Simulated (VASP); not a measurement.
# LaNiC2 (Amm2) in VASP: single point with PBEsol

Aim: the single point of LaNiC2 with PBEsol.

All numbers are computed with VASP 6.6.1; they aren't measurements. Logs are shortened: lines on timing, memory, paths and dates and some standing lists are left out, and cuts for length are marked.

## Step 1: The cell of the first run

The structure is orthorhombic, space group Amm2 (No. 38). The conventional cell has a = 3.952 Å, b = 4.525 Å, c = 6.033 Å, α = 90.00°, β = 90.00°, γ = 90.00°. Within 3.6 Å of La (site symmetry mm2) lie 8 C at 2.77 to 2.80 Å and 6 Ni at 3.07 to 3.08 Å. Within 2.6 Å of Ni (site symmetry mm2) lie 4 C at 1.95 to 1.99 Å. C (site symmetry m) has 1 C at 1.36 Å within 1.8 Å.

## Step 2: Single point, PBEsol

Contents of INCAR:

```
  PREC = Accurate
  ENCUT = 520
  EDIFF = 1E-6
  ISMEAR = 0
  SIGMA = 0.03
  LREAL = F
  LASPH = T
  NELM = 100
  ALGO = Normal
  ISIF = 2
  LWAVE = F
  LCHARG = F
  GGA = PS
  NBANDS = 22
```

Contents of KPOINTS:

```
regular mesh
0
Gamma
  16 16 16
```

Contents of POSCAR:

```
LaNiC2
1.0
    3.9520051383      0.0000000000      0.0000000000
    0.0000000000      2.2625599646      3.0164621221
    0.0000000000     -2.2625599646      3.0164621221
La Ni C
1 1 2
Direct
    0.0000000000      0.0009300989      0.0009300989
    0.5000000000      0.6117877059      0.6117877059
    0.5000000000      0.4519427373      0.1503384579
    0.5000000000      0.1503384579      0.4519427373
```

Potentials or basis: VASP PAW PBE potentials, release 64 (La, Ni, C).

Command:

```
$ cat potpaw_PBE.64/La/POTCAR potpaw_PBE.64/Ni/POTCAR potpaw_PBE.64/C/POTCAR > POTCAR
$ mpirun -np 1 vasp_std > vasp.out
```

OUTCAR:

```text
PREC = Accurate
   ENCUT = 520
   EDIFF = 1E-6
   ISMEAR = 0
   LREAL = F
   LASPH = T
   NELM = 100
   ISIF = 2
   GGA = PS

 ion  position               nearest neighbor table
   1  0.000  0.001  0.001-   3 2.77   4 2.77   3 2.77   4 2.77   4 2.80   3 2.80   4 2.80   3 2.80
                             2 3.07   2 3.07   2 3.08   2 3.08   2 3.08   2 3.08
   2  0.500  0.612  0.612-   4 1.95   3 1.95   3 1.99   4 1.99   1 3.07   1 3.07   1 3.08   1 3.08
                             1 3.08   1 3.08
   3  0.500  0.452  0.150-   4 1.36   2 1.95   2 1.99   1 2.77   1 2.77   1 2.80   1 2.80
   4  0.500  0.150  0.452-   3 1.36   2 1.95   2 1.99   1 2.77   1 2.77   1 2.80   1 2.80

  LATTYP: Found a base centered orthorhombic cell.
 ALAT       =     4.5251199292
 B/A-ratio  =     1.3332075920
 C/A-ratio  =     0.8733481543

  Lattice vectors:

 A1 = (   0.0000000000,   2.2625599646,  -3.0164621221)
 A2 = (   0.0000000000,   2.2625599646,   3.0164621221)
 A3 = (   3.9520051383,   0.0000000000,   0.0000000000)

Analysis of symmetry for initial positions (statically):
=====================================================================
 Subroutine PRICEL returns:
 Original cell was already a primitive cell.

 Routine SETGRP: Setting up the symmetry group for a
 base centered orthorhombic supercell.

 Subroutine GETGRP returns: Found  4 space group operations
 (whereof  4 operations were pure point group operations)
 out of a pool of  8 trial point group operations.

The static configuration has the point symmetry C_2v.

Analysis of symmetry for dynamics (positions and initial velocities):
=====================================================================
 Subroutine PRICEL returns:
 Original cell was already a primitive cell.

 Routine SETGRP: Setting up the symmetry group for a
 base centered orthorhombic supercell.

 Subroutine GETGRP returns: Found  4 space group operations
 (whereof  4 operations were pure point group operations)
 out of a pool of  8 trial point group operations.

The dynamic configuration has the point symmetry C_2v.

 Subroutine INISYM returns: Found  4 space group operations
 (whereof  4 operations are pure point group operations),
 and found     1 'primitive' translations

----------------------------------------------------------------------------------------

                                     Primitive cell

  volume of cell :      53.9443

  direct lattice vectors                    reciprocal lattice vectors
     3.952005138  0.000000000  0.000000000     0.253036108  0.000000000  0.000000000
     0.000000000  2.262559965  3.016462122     0.000000000  0.220988618  0.165757095
     0.000000000 -2.262559965  3.016462122     0.000000000 -0.220988618  0.165757095

  length of vectors
     3.952005138  3.770705680  3.770705680     0.253036108  0.276245152  0.276245152

  position of ions in fractional coordinates (direct lattice)
     0.000000000  0.000930099  0.000930099
     0.500000000  0.611787706  0.611787706
     0.500000000  0.451942737  0.150338458
     0.500000000  0.150338458  0.451942737

  ion indices of the primitive-cell ions
   primitive index   ion index
                 1           1
                 2           2
                 3           3
                 4           4

----------------------------------------------------------------------------------------

 KPOINTS: regular mesh

Automatic generation of k-mesh.
 Grid dimensions read from file:
 generate k-points for:   16   16   16

 Generating k-lattice:

  Cartesian coordinates                     Fractional coordinates (reciprocal lattice)
     0.015814757  0.000000000  0.000000000     0.062500000  0.000000000  0.000000000
     0.000000000  0.013811789  0.010359818     0.000000000  0.062500000  0.000000000
     0.000000000 -0.013811789  0.010359818     0.000000000  0.000000000  0.062500000

  Length of vectors
     0.015814757  0.017265322  0.017265322

  Shift w.r.t. Gamma in fractional coordinates (k-lattice)
     0.000000000  0.000000000  0.000000000

 Subroutine IBZKPT returns following result:
 ===========================================

 Found    657 irreducible k-points:

 Following reciprocal coordinates:
            Coordinates               Weight
  0.000000  0.000000  0.000000      1.000000
  0.062500  0.000000  0.000000      2.000000
  0.125000  0.000000  0.000000      2.000000
  0.187500  0.000000  0.000000      2.000000
  0.250000  0.000000  0.000000      2.000000
  0.312500  0.000000  0.000000      2.000000
[... 16 lines left out ...]
  0.250000  0.125000 -0.000000      8.000000
  0.312500  0.125000 -0.000000      8.000000
 [... further k-points ...]
   k-points           NKPTS =    657   k-points in BZ     NKDIM =    657   number of bands    NBANDS=     22
   number of dos      NEDOS =    301   number of ions     NIONS =      4
   total plane-waves  NPLWV =  23520
   dimension x,y,z NGX =    30 NGY =   28 NGZ =   28
   dimension x,y,z NGXF=    60 NGYF=   56 NGZF=   56
   ions per type =               1   1   2
   NGX,Y,Z   is equivalent  to a cutoff of  12.62, 12.34, 12.34 a.u.
   NGXF,Y,Z  is equivalent  to a cutoff of  25.24, 24.69, 24.69 a.u.
 SYSTEM =  unknown system
   PREC   = accura    normal or accurate (medium, high low for compatibility)
   ISTART =      0    job   : 0-new  1-cont  2-samecut
   ICHARG =      2    charge: 1-file 2-atom 10-const
   ISPIN  =      1    spin polarized calculation?
   LNONCOLLINEAR =      F non collinear calculations
   LSORBIT =      F    spin-orbit coupling
   LASPH  =      T    aspherical Exc in radial PAW
   ENCUT  =  520.0 eV  38.22 Ry    6.18 a.u.   7.35  7.01  7.01*2*pi/ulx,y,z
   NELM   =    100;   NELMIN=  2; NELMDL= -5     # of ELM steps
   EDIFF  = 0.1E-05   stopping-criterion for ELM
   LREAL  =      F    real-space projection
   EDIFFG = 0.1E-04   stopping-criterion for IOM
   NSW    =      0    number of steps for IOM
   IBRION =     -1    ionic relax: 0-MD 1-quasi-New 2-CG
   NFREE  =      0    steps in history (QN), initial steepest desc. (CG)
   ISIF   =      2    stress and relaxation
   ISYM   =      2    0-nonsym 1-usesym 2-fastsym
   POTIM  = 0.5000    time-step for ionic-motion
   TEBEG  =    0.0;   TEEND  =   0.0 temperature during run
   PSTRESS=    0.0 pullay stress
   NELECT =      29.0000    total number of electrons
   NUPDOWN=      -1.0000    fix difference up-down
   EMIN   =  10.00;   EMAX   =-10.00  energy-range for DOS
   EFERMI =   0.00;   METHOD = LEGACY
   ISMEAR =     0;   SIGMA  =   0.03  broadening in eV -4-tet -1-fermi 0-gaus
   EFERMI_NEDOS =   21; number of points for ismear=-14 and -15
   IALGO  =     38    algorithm
   IMIX   =      4    mixing-type and parameters
     AMIX     =   0.40;   BMIX     =  1.00
     AMIX_MAG =   1.60;   BMIX_MAG =  1.00
  volume/ion in A,a.u.               =      13.49        91.01
  Fermi-wavevector in a.u.,A,eV,Ry     =   1.331146  2.515501 24.108837  1.771950
  Thomas-Fermi vector in A             =   2.460179
   LORBIT       =      0    0 simple, 1 ext, 2 COOP (PROOUT), +10 PAW based schemes
   GGA     = PS    functional components
   LHFCALC =     F    Hartree Fock is set to
   AEXX    =    0.0000 exact exchange contribution
   IVDW    =     0    specifies the selected vdW correction
   LEPSILON=     F    determine dielectric tensor
   LRPA    =     F    only Hartree local field effects (RPA)
 non-spin polarized calculation
 Gauss-broadening in eV      SIGMA  =   0.03
  energy-cutoff  :      520.00
  volume of cell :       53.94
 maximum number of plane-waves:      1488
 NGX is ok and might be reduce to    30
   NGX = 15   NGY = 15   NGZ = 15

 number of electron      28.9999995 magnetization

 Free energy of the ion-electron system (eV)
  ---------------------------------------------------
  ext. energy  EPLUGINS =         0.00000000
  ---------------------------------------------------
  free energy    TOTEN  =       -31.94266564 eV

  energy without entropy =      -31.94180582  energy(sigma->0) =      -31.94223573

 E-fermi :   9.3890     XC(G=0): -11.6425

 val. band max:        9.3857082652   @ k =   0.2500   0.1875   0.1250
 cond. band min:       9.3895892379   @ k =   0.4375  -0.3125   0.2500
 fundamental gap:      0.0038809726
 Fermi energy:         9.3889872885

 k-point     1 :       0.0000    0.0000    0.0000
  band No.  band energies     occupation
      1     -22.9390      2.00000
      2      -6.7338      2.00000
      3      -6.6528      2.00000
      4      -6.4756      2.00000
      5      -5.7299      2.00000
      6       1.4258      2.00000
[... 14 lines left out ...]
     21      12.2243      0.00000
     22      12.3376      0.00000

 k-point     2 :       0.0625    0.0000    0.0000
  band No.  band energies     occupation
      1     -22.9369      2.00000
      2      -6.9636      2.00000
      3      -6.5191      2.00000
      4      -6.4720      2.00000
      5      -5.6291      2.00000
      6       1.4309      2.00000
[... 14 lines left out ...]
     21      12.2250      0.00000
     22      12.3365      0.00000

 k-point     3 :       0.1250    0.0000    0.0000
  band No.  band energies     occupation
      1     -22.9309      2.00000
      2      -7.2752      2.00000
      3      -6.4618      2.00000
      4      -6.4318      2.00000
      5      -5.3916      2.00000
      6       1.4453      2.00000
[... 14 lines left out ...]
     21      12.2198      0.00000
     22      12.3351      0.00000
[... 476 lines left out ...]
 k-point    23 :       0.2500    0.1250   -0.0000
  band No.  band energies     occupation
      1     -22.8998      2.00000
      2      -7.8170      2.00000
      3      -6.5705      2.00000
      4      -6.3652      2.00000
      5      -4.8323      2.00000
      6       1.4025      2.00000
[... 14 lines left out ...]
     21      12.2734      0.00000
     22      12.3233      0.00000

 k-point    24 :       0.3125    0.1250   -0.0000
  band No.  band energies     occupation
      1     -22.8892      2.00000
      2      -8.0388      2.00000
      3      -6.5345      2.00000
      4      -6.3345      2.00000
      5      -4.6628      2.00000
      6       1.4438      2.00000
[... 14 lines left out ...]
     21      12.2591      0.00000
     22      12.3248      0.00000

 [... further k-points ...]

------------------------ aborting loop because EDIFF is reached ----------------------------------------

  FORCE on cell =-STRESS in cart. coord.  units (eV):
  Direction    XX          YY          ZZ          XY          YZ          ZX
  --------------------------------------------------------------------------------------
  -------------------------------------------------------------------------------------
  Total       -0.1016380      0.1321805      0.0950755      0.0000000      0.0000000      0.0000000
  in kB       -3.0187083      3.9258393      2.8237976      0.0000000      0.0000000      0.0000000
  external PRESSURE =       1.2436429 kB  Pullay stress =       0.0000000 kB

 VOLUME and BASIS-vectors are now :
 -----------------------------------------------------------------------------
  energy-cutoff  :      520.00
  volume of cell :       53.94
      direct lattice vectors                 reciprocal lattice vectors
     3.952005138  0.000000000  0.000000000     0.253036108  0.000000000  0.000000000
     0.000000000  2.262559965  3.016462122     0.000000000  0.220988618  0.165757095
     0.000000000 -2.262559965  3.016462122     0.000000000 -0.220988618  0.165757095

 POSITION                                       TOTAL-FORCE (eV/Angst)
 -----------------------------------------------------------------------------------
      0.00000      0.00000      0.00561         0.000000      0.000000     -0.008374
      1.97600      0.00000      3.69087         0.000000      0.000000      0.036490
      1.97600      0.68240      1.81676         0.000000      0.060810     -0.014058
      1.97600     -0.68240      1.81676         0.000000     -0.060810     -0.014058
 -----------------------------------------------------------------------------------
    total drift:                                0.000000     -0.000000     -0.000914

  FREE ENERGIE OF THE ION-ELECTRON SYSTEM (eV)
  ---------------------------------------------------
  free  energy   TOTEN  =       -31.9426656351 eV

  energy  without entropy=      -31.9418058198  energy(sigma->0) =      -31.94223573
```

It took 13 min on 1 thread of Intel Xeon Platinum 8488C (Sapphire Rapids), shared host; peak memory 0.97 GiB.

What came out:

| Quantity | Value |
| --- | --- |
| Free energy | -31.9427 eV |
| Pressure | 0.1 GPa |
| Largest force | 0.062 eV/Å |
| Band gap on the k mesh | zero (an odd number of electrons rules out a gap without spin polarisation) |

Forces on the atoms (eV/Å):
```
La   0.000  0.000 -0.008
Ni   0.000  0.000  0.036
C    0.000  0.061 -0.014
C    0.000 -0.061 -0.014
```

Stress tensor (GPa, compression positive):
```
-0.30  0.00  0.00
 0.00  0.39  0.00
 0.00  0.00  0.28
```

Caveat: the PAW data sets were made with another functional, which shifts forces and pressure a little; spin-orbit coupling is left out, which moves the levels of the heavy elements; an odd number of electrons without spin polarisation forces a metal; a magnetic or distorted state may lie lower. Spin polarisation is off, so any magnetic state and its effect on volume and gap are missing.
